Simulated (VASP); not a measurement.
# ZnSe (Stilleite) (I-4m2) in VASP: notebook, part 2 of 2

VASP 6.6.1.

## 4. Single point, LDA (biaxial strain +2%)

Input file INCAR:

```
ALGO = Normal ; EDIFF = 1E-7
ENCUT = 520 ; GGA = CA
ISIF = 2 ; ISMEAR = 0
LASPH = True ; LCHARG = False
LREAL = False ; LUSENCCL = False
LWAVE = False ; NBANDS = 16
NELM = 80 ; PREC = Accurate
SIGMA = 0.01
```

Input file KPOINTS:

```
k-points
0
Gamma
  6 6 6
```

Input file POSCAR:

```
ZnSe
1.0
    0.0000000000      2.8904760000      2.7749090591
    2.8904760000      0.0000000000      2.7749090591
    2.8904760000      2.8904760000      0.0000000000
Zn Se
1 1
Direct
    0.0000000000      0.0000000000      0.0000000000
    0.7500000000      0.7500000000      0.7500000000
```

Potentials or basis: VASP PAW LDA potentials, release 64 (Zn, Se).

Started as:

```
$ cat potpaw_LDA.64/Zn/POTCAR potpaw_LDA.64/Se/POTCAR > POTCAR
$ mpirun -np 1 vasp_std > vasp.out
```

OUTCAR:

```text
EDIFF = 1E-7
   ENCUT = 520
   GGA = CA
   ISIF = 2
   ISMEAR = 0
   LASPH = True
   LREAL = False
   NELM = 80
   PREC = Accurate

 ion  position               nearest neighbor table
   1  0.000  0.000  0.000-   2 2.47   2 2.47   2 2.47   2 2.47
   2  0.750  0.750  0.750-   1 2.47   1 2.47   1 2.47   1 2.47

  LATTYP: Found a body centered tetragonal cell.
 ALAT       =     4.0877503609
 C/A-ratio  =     1.3576705102

  Lattice vectors:

 A1 = (   0.0000000000,  -2.8904760000,  -2.7749090591)
 A2 = (   0.0000000000,   2.8904760000,  -2.7749090591)
 A3 = (   2.8904760000,   0.0000000000,   2.7749090591)

Analysis of symmetry for initial positions (statically):
=====================================================================
 Subroutine PRICEL returns:
 Original cell was already a primitive cell.

 Routine SETGRP: Setting up the symmetry group for a
 body centered tetragonal supercell.

 Subroutine GETGRP returns: Found  8 space group operations
 (whereof  8 operations were pure point group operations)
 out of a pool of 16 trial point group operations.
[... 158 lines left out ...]
  ext. energy  EPLUGINS =         0.00000000
  ---------------------------------------------------
  free energy    TOTEN  =        -7.31910921 eV

  energy without entropy =       -7.31910921  energy(sigma->0) =       -7.31910921

 E-fermi :   1.4807     XC(G=0):  -9.6170

 val. band max:        1.4399415766   @ k =   0.0000   0.0000   0.0000
 cond. band min:       2.3342272402   @ k =   0.0000   0.0000   0.0000
 fundamental gap:      0.8942856636
 Fermi energy:         1.4807416111

 k-point     1 :       0.0000    0.0000    0.0000
  band No.  band energies     occupation
      1     -11.8194      2.00000
      2      -5.2687      2.00000
      3      -5.2687      2.00000
      4      -5.2526      2.00000
      5      -4.9262      2.00000
      6      -4.9193      2.00000
[... 433 lines left out ...]
      3      -5.0675      2.00000
      4      -5.0277      2.00000
      5      -4.8933      2.00000
      6      -4.7809      2.00000
[... 8 lines left out ...]
     15      14.6234      0.00000
     16      15.4349      0.00000

 [... further k-points ...]
[... 5 lines left out ...]
  --------------------------------------------------------------------------------------
  -------------------------------------------------------------------------------------
  Total       -1.3387541     -1.3387541     -0.8977643      0.0000000      0.0000000      0.0000000
  in kB      -46.2587530    -46.2587530    -31.0209725      0.0000000      0.0000000      0.0000000
  external PRESSURE =     -41.1794928 kB  Pullay stress =       0.0000000 kB

 VOLUME and BASIS-vectors are now :
 -----------------------------------------------------------------------------
  energy-cutoff  :      520.00
  volume of cell :       46.37
      direct lattice vectors                 reciprocal lattice vectors
     0.000000000  2.890476000  2.774909059    -0.172981889  0.172981889  0.180186085
     2.890476000  0.000000000  2.774909059     0.172981889 -0.172981889  0.180186085
     2.890476000  2.890476000  0.000000000     0.172981889  0.172981889 -0.180186085

 POSITION                                       TOTAL-FORCE (eV/Angst)
 -----------------------------------------------------------------------------------
      0.00000      0.00000      0.00000         0.000000     -0.000000     -0.000000
      4.33571      4.33571      4.16236        -0.000000      0.000000      0.000000
 -----------------------------------------------------------------------------------
    total drift:                                0.000001      0.000001     -0.000000

  FREE ENERGIE OF THE ION-ELECTRON SYSTEM (eV)
  ---------------------------------------------------
  free  energy   TOTEN  =        -7.3191092058 eV

  energy  without entropy=       -7.3191092058  energy(sigma->0) =       -7.31910921
```

OSZICAR:

```text
N       E                     dE             d eps       ncg     rms          rms(c)
DAV:   1     0.865812628242E+02    0.86581E+02   -0.88243E+03   960   0.128E+03
DAV:   2    -0.190406102249E+01   -0.88485E+02   -0.82562E+02  1104   0.252E+02
DAV:   3    -0.757957726593E+01   -0.56755E+01   -0.56534E+01  1160   0.627E+01
DAV:   4    -0.762793723324E+01   -0.48360E-01   -0.48355E-01  1216   0.615E+00
DAV:   5    -0.762818658915E+01   -0.24936E-03   -0.24935E-03  1176   0.397E-01    0.461E+00
DAV:   6    -0.734873023539E+01    0.27946E+00   -0.55028E-01  1416   0.241E+01    0.353E+00
DAV:   7    -0.732397102044E+01    0.24759E-01   -0.14076E-01  1136   0.356E+00    0.148E+00
DAV:   8    -0.731962808603E+01    0.43429E-02   -0.30657E-03  1416   0.673E-01    0.392E-01
DAV:   9    -0.731909673645E+01    0.53135E-03   -0.87033E-04  1128   0.239E-01    0.593E-02
DAV:  10    -0.731911302934E+01   -0.16293E-04   -0.88480E-05  1256   0.989E-02    0.149E-02
DAV:  11    -0.731910908789E+01    0.39415E-05   -0.10197E-05  1400   0.550E-02    0.352E-03
DAV:  12    -0.731910919658E+01   -0.10869E-06   -0.18178E-06  1160   0.900E-03    0.134E-03
DAV:  13    -0.731910920578E+01   -0.91978E-08   -0.64214E-08   856   0.324E-03
   1 F= -.73191092E+01 E0= -.73191092E+01  d E =-.154000E-11
```

It took 33 s on 1 × NVIDIA H100 80GB with 1 thread of AMD EPYC 7R13 (Zen 3), shared host; peak memory 1.2 GiB.

What came out:

* Free energy: -7.3191 eV
* Pressure: -4.1 GPa
* Band gap on the k mesh: 0.89 eV, direct

Stress tensor (GPa, compression positive):
```
-4.63  0.00  0.00
 0.00 -4.63  0.00
 0.00  0.00 -3.10
```

## 5. Overview

```tsv
cell	gap on the mesh (eV)	pressure (GPa)
biaxial strain -1%	1.08	-2.5
biaxial strain +1%	0.98	-3.6
biaxial strain +2%	0.89	-4.1
```

Alike in all rows: task single point; level LDA; potentials or basis VASP PAW LDA potentials, release 64 (Zn, Se); no spin polarisation; k mesh 6 × 6 × 6; cutoff (eV) 520; smearing gaussian 0.01 eV.

Absolute energies hang on the potentials; compare differences alone.
